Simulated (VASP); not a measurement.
# Li3Mg (Fm-3m) in VASP: single point with PBEsol

Aim: the single point of Li3Mg with PBEsol.

Everything below comes from runs of VASP 6.6.1. Logs are shortened: lines on timing, memory, paths and dates and some standing lists are left out, and cuts for length are marked.

## Step 1: The cell of the first run

The structure is cubic, space group Fm-3m (No. 225). The conventional cell has a = 6.858 Å, b = 6.858 Å, c = 6.858 Å, α = 90.00°, β = 90.00°, γ = 90.00°. Within 3.9 Å of Li (site symmetry -43m) lie 10 Li at 2.97 to 3.43 Å and 4 Mg at 2.97 Å. Within 3.9 Å of Li (site symmetry m-3m) lie 8 Li at 2.97 Å and 6 Mg at 3.43 Å. Within 3.9 Å of Mg (site symmetry m-3m) lie 14 Li at 2.97 to 3.43 Å.

## Step 2: Single point, PBEsol

The input, INCAR:

```
SYSTEM = Li3Mg
ALGO = Normal ; EDIFF = 1E-7
ENCUT = 520 ; GGA = PS
ISIF = 2 ; ISMEAR = -1
LASPH = .TRUE. ; LCHARG = .TRUE.
LELF = .TRUE. ; LREAL = .FALSE.
LVHAR = .TRUE. ; LWAVE = .FALSE.
NBANDS = 14 ; NELM = 80
PREC = Accurate ; SIGMA = 0.1
```

The input, KPOINTS:

```
k-points
0
G
  7 7 7
  0 0 0
```

The input, POSCAR:

```
Li3Mg
1.0
    0.0000000000      3.4288800000      3.4288800000
    3.4288800000      0.0000000000      3.4288800000
    3.4288800000      3.4288800000      0.0000000000
Li Mg
3 1
Direct
    0.2500000000      0.2500000000      0.2500000000
    0.5000000000      0.5000000000      0.5000000000
    0.7500000000      0.7500000000      0.7500000000
    0.0000000000      0.0000000000      0.0000000000
```

Potentials or basis: VASP PAW PBE potentials, release 64 (Li_sv, Mg).

Command:

```bash
cat potpaw_PBE.64/Li_sv/POTCAR potpaw_PBE.64/Mg/POTCAR > POTCAR
mpirun -np 1 vasp_std > vasp.out
```

OUTCAR:

```text
SYSTEM = Li3Mg
   EDIFF = 1E-7
   ENCUT = 520
   GGA = PS
   ISIF = 2
   ISMEAR = -1
   LASPH = .TRUE.
   LREAL = .FALSE.
   NELM = 80
   PREC = Accurate

 ion  position               nearest neighbor table
   1  0.250  0.250  0.250-   4 2.97   4 2.97   4 2.97   4 2.97
   2  0.500  0.500  0.500-
   3  0.750  0.750  0.750-   4 2.97   4 2.97   4 2.97   4 2.97
   4  0.000  0.000  0.000-   1 2.97   3 2.97   3 2.97   3 2.97   3 2.97   1 2.97   1 2.97   1 2.97

  LATTYP: Found a face centered cubic cell.
 ALAT       =     6.8577600000

  Lattice vectors:

 A1 = (   0.0000000000,   3.4288800000,   3.4288800000)
 A2 = (   3.4288800000,   0.0000000000,   3.4288800000)
 A3 = (   3.4288800000,   3.4288800000,   0.0000000000)

Analysis of symmetry for initial positions (statically):
=====================================================================
 Subroutine PRICEL returns:
 Original cell was already a primitive cell.

 Routine SETGRP: Setting up the symmetry group for a
 face centered cubic supercell.

 Subroutine GETGRP returns: Found 48 space group operations
 (whereof 48 operations were pure point group operations)
 out of a pool of 48 trial point group operations.

The static configuration has the point symmetry O_h .

Analysis of symmetry for dynamics (positions and initial velocities):
=====================================================================
 Subroutine PRICEL returns:
 Original cell was already a primitive cell.

 Routine SETGRP: Setting up the symmetry group for a
 face centered cubic supercell.

 Subroutine GETGRP returns: Found 48 space group operations
 (whereof 48 operations were pure point group operations)
 out of a pool of 48 trial point group operations.

The dynamic configuration has the point symmetry O_h .

 Subroutine INISYM returns: Found 48 space group operations
 (whereof 48 operations are pure point group operations),
 and found     1 'primitive' translations

----------------------------------------------------------------------------------------

                                     Primitive cell

  volume of cell :      80.6282

  direct lattice vectors                    reciprocal lattice vectors
     0.000000000  3.428880000  3.428880000    -0.145820210  0.145820210  0.145820210
     3.428880000  0.000000000  3.428880000     0.145820210 -0.145820210  0.145820210
     3.428880000  3.428880000  0.000000000     0.145820210  0.145820210 -0.145820210

[... 92 lines left out ...]
   PSTRESS=    0.0 pullay stress
   NELECT =      11.0000    total number of electrons
   NUPDOWN=      -1.0000    fix difference up-down
   EMIN   =  10.00;   EMAX   =-10.00  energy-range for DOS
   EFERMI =   0.00;   METHOD = LEGACY
   ISMEAR =    -1;   SIGMA  =   0.10  broadening in eV -4-tet -1-fermi 0-gaus
   EFERMI_NEDOS =   21; number of points for ismear=-14 and -15
   IALGO  =     38    algorithm
   IMIX   =      4    mixing-type and parameters
     AMIX     =   0.40;   BMIX     =  1.00
     AMIX_MAG =   1.60;   BMIX_MAG =  1.00
  volume/ion in A,a.u.               =      20.16       136.03
  Fermi-wavevector in a.u.,A,eV,Ry     =   0.842772  1.592608  9.663738  0.710265
  Thomas-Fermi vector in A             =   1.957532
   LORBIT       =      0    0 simple, 1 ext, 2 COOP (PROOUT), +10 PAW based schemes
   GGA     = PS    functional components
   LHFCALC =     F    Hartree Fock is set to
   AEXX    =    0.0000 exact exchange contribution
   IVDW    =     0    specifies the selected vdW correction
   LEPSILON=     F    determine dielectric tensor
   LRPA    =     F    only Hartree local field effects (RPA)
 non-spin polarized calculation
  energy-cutoff  :      520.00
  volume of cell :       80.63
 maximum number of plane-waves:      2186
   NGX = 17   NGY = 17   NGZ = 17

 number of electron      10.9999973 magnetization

 Free energy of the ion-electron system (eV)
  ---------------------------------------------------
  ext. energy  EPLUGINS =         0.00000000
  ---------------------------------------------------
  free energy    TOTEN  =        -7.75862947 eV

  energy without entropy =       -7.68899137  energy(sigma->0) =       -7.72381042

 E-fermi :   1.1538     XC(G=0):  -7.5636

 val. band max:        1.1489640859   @ k =   0.4286   0.2857   0.0000
 cond. band min:       1.1563858540   @ k =  -0.4286   0.4286   0.0000
 fundamental gap:      0.0074217681
 Fermi energy:         1.1537993285

 k-point     1 :       0.0000    0.0000    0.0000
  band No.  band energies     occupation
      1     -44.5564      2.00000
      2     -44.4800      2.00000
      3     -44.4771      2.00000
      4      -3.4733      2.00000
      5       4.0205      0.00000
      6       4.0206      0.00000
      7       4.0206      0.00000
      8       4.1954      0.00000
      9       4.1955      0.00000
     10       4.1955      0.00000
     11       6.5221      0.00000
     12       6.5222      0.00000
     13       6.5222      0.00000
     14       7.5881      0.00000
[... 309 lines left out ...]
      1     -44.5543      2.00000
      2     -44.4800      2.00000
      3     -44.4796      2.00000
      4      -1.1847      2.00000
      5      -0.1096      1.99999
      6       0.0681      1.99996
      7       0.8930      1.86277
      8       4.6098      0.00000
      9       6.0724      0.00000
     10       6.4748      0.00000
     11       6.5162      0.00000
     12       9.1713      0.00000
     13       9.5874      0.00000
     14       9.7672      0.00000

------------------------ aborting loop because EDIFF is reached ----------------------------------------

  FORCE on cell =-STRESS in cart. coord.  units (eV):
  Direction    XX          YY          ZZ          XY          YZ          ZX
  --------------------------------------------------------------------------------------
  -------------------------------------------------------------------------------------
  Total       -0.0773329     -0.0773329     -0.0773329      0.0000000      0.0000000      0.0000000
  in kB       -1.5366960     -1.5366960     -1.5366960      0.0000000      0.0000000      0.0000000
  external PRESSURE =      -1.5366960 kB  Pullay stress =       0.0000000 kB

 VOLUME and BASIS-vectors are now :
 -----------------------------------------------------------------------------
  energy-cutoff  :      520.00
  volume of cell :       80.63
      direct lattice vectors                 reciprocal lattice vectors
     0.000000000  3.428880000  3.428880000    -0.145820210  0.145820210  0.145820210
     3.428880000  0.000000000  3.428880000     0.145820210 -0.145820210  0.145820210
     3.428880000  3.428880000  0.000000000     0.145820210  0.145820210 -0.145820210

 POSITION                                       TOTAL-FORCE (eV/Angst)
 -----------------------------------------------------------------------------------
      1.71444      1.71444      1.71444         0.000000     -0.000000      0.000000
      3.42888      3.42888      3.42888         0.000000      0.000000      0.000000
      5.14332      5.14332      5.14332        -0.000000     -0.000000     -0.000000
      0.00000      0.00000      0.00000         0.000000      0.000000      0.000000
 -----------------------------------------------------------------------------------
    total drift:                                0.000000      0.000000      0.000000

  FREE ENERGIE OF THE ION-ELECTRON SYSTEM (eV)
  ---------------------------------------------------
  free  energy   TOTEN  =        -7.7586294715 eV

  energy  without entropy=       -7.6889913702  energy(sigma->0) =       -7.72381042
```

OSZICAR:

```text
N       E                     dE             d eps       ncg     rms          rms(c)
DAV:   1     0.386652786583E+02    0.38665E+02   -0.49862E+03   560   0.699E+02
DAV:   2     0.192589894484E+01   -0.36739E+02   -0.35531E+02   680   0.174E+02
DAV:   3    -0.768300037157E+01   -0.96089E+01   -0.94938E+01  1084   0.418E+01
DAV:   4    -0.784457018237E+01   -0.16157E+00   -0.16151E+00   674   0.103E+01
DAV:   5    -0.784942376741E+01   -0.48536E-02   -0.48533E-02   892   0.141E+00    0.110E+00
DAV:   6    -0.779040315083E+01    0.59021E-01   -0.25938E-02   680   0.526E-01    0.658E-01
DAV:   7    -0.775877259543E+01    0.31631E-01   -0.53037E-02   698   0.688E-01    0.668E-02
DAV:   8    -0.775862894389E+01    0.14365E-03   -0.15252E-03   754   0.303E-01    0.110E-02
DAV:   9    -0.775863209177E+01   -0.31479E-05   -0.89200E-05   786   0.695E-02    0.754E-03
DAV:  10    -0.775862942269E+01    0.26691E-05   -0.60573E-06   866   0.153E-02    0.112E-03
DAV:  11    -0.775862947153E+01   -0.48837E-07   -0.18811E-07   788   0.287E-03
   1 F= -.77586295E+01 E0= -.77238104E+01  d E =-.696381E-01
```

It took 24 s on 1 thread of Intel Xeon 8259CL, shared host; peak memory 0.2 GiB.

What came out:

- Free energy: -7.7586 eV
- Band gap on the k mesh: zero (an odd number of electrons rules out a gap without spin polarisation)

Caveat: the cutoff is under 1.25 times the usual one of these potentials, so pressure, stress and relaxed cells hold a basis-set (Pulay) error; the PAW data sets were made with another functional, which shifts forces and pressure a little.
